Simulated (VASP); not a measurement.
# MnBe3 (Pm-3m) in VASP: density of states with PBEsol

Aim: the density of states of MnBe3 with PBEsol.

Program: VASP 6.6.1. These are calculated values, not measurements. Logs are shortened: lines on timing, memory, paths and dates and some standing lists are left out, and cuts for length are marked.

### Step 1. Starting point

It takes space group Pm-3m (No. 221, cubic). Conventional cell: a = 3.252 Å, b = 3.252 Å, c = 3.252 Å, α = 90.00°, β = 90.00°, γ = 90.00°. Be (site symmetry 4/mmm) has 8 Be at 2.30 Å and 4 Mn at 2.30 Å as nearest neighbours. Mn (site symmetry m-3m) is surrounded by 12 Be at 2.30 Å.

The cell comes from a database or a generator and needn't be the stable form of this composition.

### Step 2. Density of states, PBEsol, collinear spin, typed start

POSCAR reads:

```
MnBe3
1.0
    3.2517445300      0.0000000000      0.0000000000
    0.0000000000      3.2517445300      0.0000000000
    0.0000000000      0.0000000000      3.2517445300
Be Mn
3 1
Direct
    0.0000000000      0.4999999985      0.4999999985
    0.4999999985      0.0000000000      0.4999999985
    0.4999999985      0.4999999985      0.0000000000
    0.0000000000      0.0000000000      0.0000000000
```

INCAR.step1 reads:

```
PREC     = Accurate       # precision mode
ENCUT    = 520            # plane-wave cutoff, eV
EDIFF    = 1E-7           # SCF threshold, eV
ISMEAR   = 1              # smearing method
SIGMA    = 0.1            # smearing width, eV
LREAL    = F              # projectors in reciprocal space
LASPH    = T              # aspherical terms in the spheres
NELM     = 150            # most SCF steps
ALGO     = Normal         # electronic algorithm
ISIF     = 2              # what is computed and relaxed
LWAVE    = F              # write WAVECAR
LCHARG   = T              # write CHGCAR
ISPIN    = 2              # spin polarisation
MAGMOM   = 0 0 0 5.2      # initial moments
LMAXMIX  = 4              # l up to which the mixer works
GGA      = PS             # functional
NBANDS   = 22             # bands
```

KPOINTS.step1 reads:

```
Automatic mesh
0
Gamma
  8 8 8
```

INCAR.step2 reads:

```
PREC     = Accurate       # precision mode
ENCUT    = 520            # plane-wave cutoff, eV
EDIFF    = 1E-7           # SCF threshold, eV
ISMEAR   = -5             # smearing method
SIGMA    = 0.1            # smearing width, eV
LREAL    = F              # projectors in reciprocal space
LASPH    = T              # aspherical terms in the spheres
NELM     = 150            # most SCF steps
ALGO     = Normal         # electronic algorithm
ISIF     = 2              # what is computed and relaxed
LWAVE    = F              # write WAVECAR
LCHARG   = F              # write CHGCAR
ISPIN    = 2              # spin polarisation
MAGMOM   = 0 0 0 5.2      # initial moments
LORBIT   = 11             # projections on sites
LMAXMIX  = 4              # l up to which the mixer works
GGA      = PS             # functional
NEDOS    = 2001           # points of the DOS
ICHARG   = 11             # starting density
```

KPOINTS.step2 reads:

```
Automatic mesh
0
Gamma
  12 12 12
```

Potentials or basis: VASP PAW PBE potentials, release 64 (Be, Mn_pv).

Run with:

```sh
$ cat potpaw_PBE.64/Be/POTCAR potpaw_PBE.64/Mn_pv/POTCAR > POTCAR
$ cp INCAR.step1 INCAR
$ cp KPOINTS.step1 KPOINTS
$ mpirun -np 1 vasp_std > vasp.out
$ cp INCAR.step2 INCAR
$ cp KPOINTS.step2 KPOINTS
$ mpirun -np 1 vasp_std > vasp.out
```

OUTCAR:

```text
PREC = Accurate
   ENCUT = 520
   EDIFF = 1E-7
   ISMEAR = -5
   LREAL = F
   LASPH = T
   NELM = 150
   ISIF = 2
   ISPIN = 2
   LORBIT = 11
   GGA = PS
   ICHARG = 11

 ion  position               nearest neighbor table
   1  0.000  0.500  0.500-   2 2.30   3 2.30   4 2.30   4 2.30   2 2.30   4 2.30   3 2.30   2 2.30
                             3 2.30   3 2.30   4 2.30   2 2.30
   2  0.500  0.000  0.500-   1 2.30   3 2.30   4 2.30   4 2.30   1 2.30   4 2.30   3 2.30   1 2.30
                             3 2.30   3 2.30   1 2.30   4 2.30
   3  0.500  0.500  0.000-   1 2.30   2 2.30   4 2.30   4 2.30   1 2.30   4 2.30   2 2.30   1 2.30
                             2 2.30   2 2.30   4 2.30   1 2.30
   4  0.000  0.000  0.000-   1 2.30   2 2.30   3 2.30   1 2.30   2 2.30   1 2.30   3 2.30   2 2.30
                             3 2.30   1 2.30   2 2.30   3 2.30

  LATTYP: Found a simple cubic cell.
 ALAT       =     3.2517445300

  Lattice vectors:

 A1 = (   3.2517445300,   0.0000000000,   0.0000000000)
 A2 = (   0.0000000000,   3.2517445300,   0.0000000000)
 A3 = (   0.0000000000,   0.0000000000,   3.2517445300)

Analysis of symmetry for initial positions (statically):
=====================================================================
 Subroutine PRICEL returns:
 Original cell was already a primitive cell.

 Routine SETGRP: Setting up the symmetry group for a
 simple cubic supercell.

 Subroutine GETGRP returns: Found 48 space group operations
 (whereof 48 operations were pure point group operations)
 out of a pool of 48 trial point group operations.

The static configuration has the point symmetry O_h .

Analysis of symmetry for dynamics (positions and initial velocities):
=====================================================================
 Subroutine PRICEL returns:
 Original cell was already a primitive cell.

 Routine SETGRP: Setting up the symmetry group for a
 simple cubic supercell.

 Subroutine GETGRP returns: Found 48 space group operations
 (whereof 48 operations were pure point group operations)
 out of a pool of 48 trial point group operations.

The dynamic configuration has the point symmetry O_h .

Analysis of structural, dynamic, and magnetic symmetry:
=====================================================================
 Subroutine PRICEL returns:
 Original cell was already a primitive cell.

 Routine SETGRP: Setting up the symmetry group for a
 simple cubic supercell.

 Subroutine GETGRP returns: Found 48 space group operations
 (whereof 48 operations were pure point group operations)
 out of a pool of 48 trial point group operations.

The overall configuration has the point symmetry O_h .

 Subroutine INISYM returns: Found 48 space group operations
 (whereof 48 operations are pure point group operations),
 and found     1 'primitive' translations

----------------------------------------------------------------------------------------

                                     Primitive cell

  volume of cell :      34.3834

  direct lattice vectors                    reciprocal lattice vectors
     3.251744530  0.000000000  0.000000000     0.307527234  0.000000000  0.000000000
     0.000000000  3.251744530  0.000000000     0.000000000  0.307527234  0.000000000
     0.000000000  0.000000000  3.251744530     0.000000000  0.000000000  0.307527234

  length of vectors
     3.251744530  3.251744530  3.251744530     0.307527234  0.307527234  0.307527234

  position of ions in fractional coordinates (direct lattice)
     0.000000000  0.499999999  0.499999999
     0.499999999  0.000000000  0.499999999
     0.499999999  0.499999999  0.000000000
     0.000000000  0.000000000  0.000000000

  ion indices of the primitive-cell ions
   primitive index   ion index
                 1           1
                 2           2
                 3           3
                 4           4

----------------------------------------------------------------------------------------

 KPOINTS: Automatic mesh

Automatic generation of k-mesh.
 Grid dimensions read from file:
 generate k-points for:   12   12   12

 Generating k-lattice:

  Cartesian coordinates                     Fractional coordinates (reciprocal lattice)
     0.025627269  0.000000000  0.000000000     0.083333333  0.000000000  0.000000000
     0.000000000  0.025627269  0.000000000     0.000000000  0.083333333  0.000000000
     0.000000000  0.000000000  0.025627269     0.000000000  0.000000000  0.083333333

  Length of vectors
     0.025627269  0.025627269  0.025627269

  Shift w.r.t. Gamma in fractional coordinates (k-lattice)
     0.000000000  0.000000000  0.000000000

 TETIRR: Found    854 inequivalent tetrahedra from    10368

 Subroutine IBZKPT returns following result:
 ===========================================

 Found     84 irreducible k-points:

 Following reciprocal coordinates:
            Coordinates               Weight
  0.000000  0.000000  0.000000      1.000000
  0.083333  0.000000  0.000000      6.000000
  0.166667  0.000000  0.000000      6.000000
  0.250000  0.000000  0.000000      6.000000
  0.333333  0.000000  0.000000      6.000000
  0.416667  0.000000  0.000000      6.000000
[... 16 lines left out ...]
  0.333333  0.333333  0.000000     12.000000
  0.416667  0.333333  0.000000     24.000000
 [... further k-points ...]
   k-points           NKPTS =     84   k-points in BZ     NKDIM =     84   number of bands    NBANDS=     16
   number of dos      NEDOS =   2001   number of ions     NIONS =      4
   total plane-waves  NPLWV =  13824
   dimension x,y,z NGX =    24 NGY =   24 NGZ =   24
   dimension x,y,z NGXF=    48 NGYF=   48 NGZF=   48
   ions per type =               3   1
   NGX,Y,Z   is equivalent  to a cutoff of  12.27, 12.27, 12.27 a.u.
   NGXF,Y,Z  is equivalent  to a cutoff of  24.54, 24.54, 24.54 a.u.
 SYSTEM =  unknown system
   PREC   = accura    normal or accurate (medium, high low for compatibility)
   ISTART =      0    job   : 0-new  1-cont  2-samecut
   ICHARG =     11    charge: 1-file 2-atom 10-const
   ISPIN  =      2    spin polarized calculation?
   LNONCOLLINEAR =      F non collinear calculations
   LSORBIT =      F    spin-orbit coupling
   LASPH  =      T    aspherical Exc in radial PAW
   ENCUT  =  520.0 eV  38.22 Ry    6.18 a.u.   6.05  6.05  6.05*2*pi/ulx,y,z
   NELM   =    150;   NELMIN=  2; NELMDL=  0     # of ELM steps
   EDIFF  = 0.1E-06   stopping-criterion for ELM
   LREAL  =      F    real-space projection
   EDIFFG = 0.1E-05   stopping-criterion for IOM
   NSW    =      0    number of steps for IOM
   IBRION =     -1    ionic relax: 0-MD 1-quasi-New 2-CG
   NFREE  =      0    steps in history (QN), initial steepest desc. (CG)
   ISIF   =      2    stress and relaxation
   ISYM   =      2    0-nonsym 1-usesym 2-fastsym
   POTIM  = 0.5000    time-step for ionic-motion
   TEBEG  =    0.0;   TEEND  =   0.0 temperature during run
   PSTRESS=    0.0 pullay stress
   NELECT =      19.0000    total number of electrons
   NUPDOWN=      -1.0000    fix difference up-down
   EMIN   =  10.00;   EMAX   =-10.00  energy-range for DOS
   EFERMI =   0.00;   METHOD = LEGACY
   ISMEAR =    -5;   SIGMA  =   0.10  broadening in eV -4-tet -1-fermi 0-gaus
   EFERMI_NEDOS =   21; number of points for ismear=-14 and -15
   IALGO  =     38    algorithm
   IMIX   =      4    mixing-type and parameters
     AMIX     =   0.40;   BMIX     =  1.00
     AMIX_MAG =   1.60;   BMIX_MAG =  1.00
  volume/ion in A,a.u.               =       8.60        58.01
  Fermi-wavevector in a.u.,A,eV,Ry     =   1.343413  2.538683 24.555237  1.804759
  Thomas-Fermi vector in A             =   2.471489
   LORBIT       =     11    0 simple, 1 ext, 2 COOP (PROOUT), +10 PAW based schemes
   GGA     = PS    functional components
   LHFCALC =     F    Hartree Fock is set to
   AEXX    =    0.0000 exact exchange contribution
   IVDW    =     0    specifies the selected vdW correction
   LEPSILON=     F    determine dielectric tensor
   LRPA    =     F    only Hartree local field effects (RPA)
 spin polarized calculation
 Fermi weights with tetrahedron method with Bloechl corrections
  energy-cutoff  :      520.00
  volume of cell :       34.38
 maximum number of plane-waves:       952

 number of electron      19.0000018 magnetization       0.8806914

 Free energy of the ion-electron system (eV)
  ---------------------------------------------------
  ext. energy  EPLUGINS =         0.00000000
  ---------------------------------------------------
  free energy    TOTEN  =       -22.38289000 eV

  energy without entropy =      -22.38289000  energy(sigma->0) =      -22.38289000

 E-fermi :   7.4716     XC(G=0): -11.7141

 val. band max:        7.5000262162   @ k =   0.2500   0.2500   0.0000
 cond. band min:       7.4714101734   @ k =   0.5000   0.5000   0.1667
 fundamental gap:     -0.0286160428
 Fermi energy:         7.4715865947

 spin component 1

 k-point     1 :       0.0000    0.0000    0.0000
  band No.  band energies     occupation
      1     -40.4574      1.00000
      2     -40.4574      1.00000
      3     -40.4574      1.00000
      4      -2.4228      1.00000
      5       4.7959      1.00000
      6       4.7959      1.00000
[... 433 lines left out ...]
      3     -40.4533      1.00000
      4       0.6479      1.00000
      5       2.1035      1.00000
      6       3.9593      1.00000
[... 8 lines left out ...]
     15      16.5822      0.00000
     16      16.9995      0.00000

 [... further k-points ...]

 spin component 2

 k-point     1 :       0.0000    0.0000    0.0000
  band No.  band energies     occupation
      1     -39.3780      1.00000
      2     -39.3780      1.00000
      3     -39.3780      1.00000
      4      -2.4304      1.00000
      5       5.6582      1.00000
      6       5.6582      1.00000
[... 433 lines left out ...]
      3     -39.3735      1.00000
      4       0.6507      1.00000
      5       2.1984      1.00000
      6       4.0624      1.00000
[... 8 lines left out ...]
     15      16.6583      0.00000
     16      17.0082      0.00000

 [... further k-points ...]
[... 5 lines left out ...]
  --------------------------------------------------------------------------------------
  -------------------------------------------------------------------------------------
  Total       -0.4626264     -0.4626264     -0.4626264     -0.0000000      0.0000000     -0.0000000
  in kB      -21.5571708    -21.5571708    -21.5571708     -0.0000000      0.0000000     -0.0000000
  external PRESSURE =     -21.5571708 kB  Pullay stress =       0.0000000 kB

 VOLUME and BASIS-vectors are now :
 -----------------------------------------------------------------------------
  energy-cutoff  :      520.00
  volume of cell :       34.38
      direct lattice vectors                 reciprocal lattice vectors
     3.251744530  0.000000000  0.000000000     0.307527234  0.000000000  0.000000000
     0.000000000  3.251744530  0.000000000     0.000000000  0.307527234  0.000000000
     0.000000000  0.000000000  3.251744530     0.000000000  0.000000000  0.307527234

 POSITION                                       TOTAL-FORCE (eV/Angst)
 -----------------------------------------------------------------------------------
      0.00000      1.62587      1.62587         0.000000      0.000000      0.000000
      1.62587      0.00000      1.62587         0.000000      0.000000      0.000000
      1.62587      1.62587      0.00000         0.000000      0.000000      0.000000
      0.00000      0.00000      0.00000         0.000000      0.000000      0.000000
 -----------------------------------------------------------------------------------
    total drift:                               -0.000000     -0.000000     -0.000000

  FREE ENERGIE OF THE ION-ELECTRON SYSTEM (eV)
  ---------------------------------------------------
  free  energy   TOTEN  =       -22.3828899957 eV

  energy  without entropy=      -22.3828899957  energy(sigma->0) =      -22.38289000

 total charge

# of ion       s       p       d       tot
------------------------------------------
    1        0.453   0.738   0.000   1.191
    2        0.453   0.738   0.000   1.191
    3        0.453   0.738   0.000   1.191
    4        0.347   6.362   5.302  12.010
--------------------------------------------------
tot          1.706   8.574   5.302  15.582

 magnetization (x)

# of ion       s       p       d       tot
------------------------------------------
    1       -0.009  -0.026   0.000  -0.035
    2       -0.009  -0.026   0.000  -0.035
    3       -0.009  -0.026   0.000  -0.035
    4        0.010  -0.005   1.021   1.027
--------------------------------------------------
tot         -0.016  -0.083   1.021   0.922
```

Run time: 48 s. Hardware: 1 thread of Intel Xeon Platinum 8488C (Sapphire Rapids), shared host; peak memory 0.19 GiB.

What came out:

* Net moment: 0.88 μB per cell
* Site moments: Be -0.04; Mn +1.03 μB
* Valence electrons inside the program's atomic spheres: Be 1.19; Mn 12.01

States per cell in windows of 1 eV (zero at the Fermi level; states under -8 eV left out):
| from (eV) | up | down | Mn4_d_up | Mn4_d_down | Be1_p_down | Be2_p_down | Be3_p_down | Be1_p_up |
| --- | --- | --- | --- | --- | --- | --- | --- | --- |
| -8.0 | 0.28 | 0.28 | 0.01 | 0.01 | 0.01 | 0.01 | 0.01 | 0.01 |
| -7.0 | 0.41 | 0.40 | 0.03 | 0.02 | 0.02 | 0.02 | 0.02 | 0.02 |
| -6.0 | 0.46 | 0.42 | 0.05 | 0.04 | 0.03 | 0.03 | 0.03 | 0.03 |
| -5.0 | 0.40 | 0.41 | 0.06 | 0.05 | 0.04 | 0.04 | 0.04 | 0.03 |
| -4.0 | 1.01 | 0.62 | 0.31 | 0.10 | 0.05 | 0.05 | 0.05 | 0.06 |
| -3.0 | 1.83 | 1.41 | 0.98 | 0.51 | 0.10 | 0.10 | 0.10 | 0.11 |
| -2.0 | 1.19 | 1.59 | 0.84 | 0.94 | 0.10 | 0.10 | 0.10 | 0.05 |
| -1.0 | 1.13 | 0.65 | 0.90 | 0.48 | 0.02 | 0.02 | 0.02 | 0.03 |
| 0.0 | 0.89 | 0.72 | 0.55 | 0.52 | 0.03 | 0.03 | 0.03 | 0.05 |
| 1.0 | 0.66 | 1.41 | 0.30 | 1.01 | 0.05 | 0.05 | 0.05 | 0.05 |
| 2.0 | 0.38 | 0.60 | 0.12 | 0.28 | 0.05 | 0.05 | 0.05 | 0.04 |
| 3.0 | 0.12 | 0.22 | 0.03 | 0.07 | 0.02 | 0.02 | 0.02 | 0.01 |
| 4.0 | 0.60 | 0.30 | 0.15 | 0.08 | 0.03 | 0.03 | 0.03 | 0.05 |
| 5.0 | 0.71 | 0.90 | 0.19 | 0.27 | 0.07 | 0.07 | 0.07 | 0.06 |
| 6.0 | 0.55 | 0.57 | 0.11 | 0.14 | 0.06 | 0.06 | 0.06 | 0.06 |
| 7.0 | 0.51 | 0.55 | 0.08 | 0.10 | 0.06 | 0.06 | 0.06 | 0.06 |

Caveat: the PAW data sets were made with another functional, which shifts forces and pressure a little; the moment fell far below its start of 5.2 μB, so a state of higher moment may lie lower in energy; tetrahedron occupations give inexact forces and stress in metals.
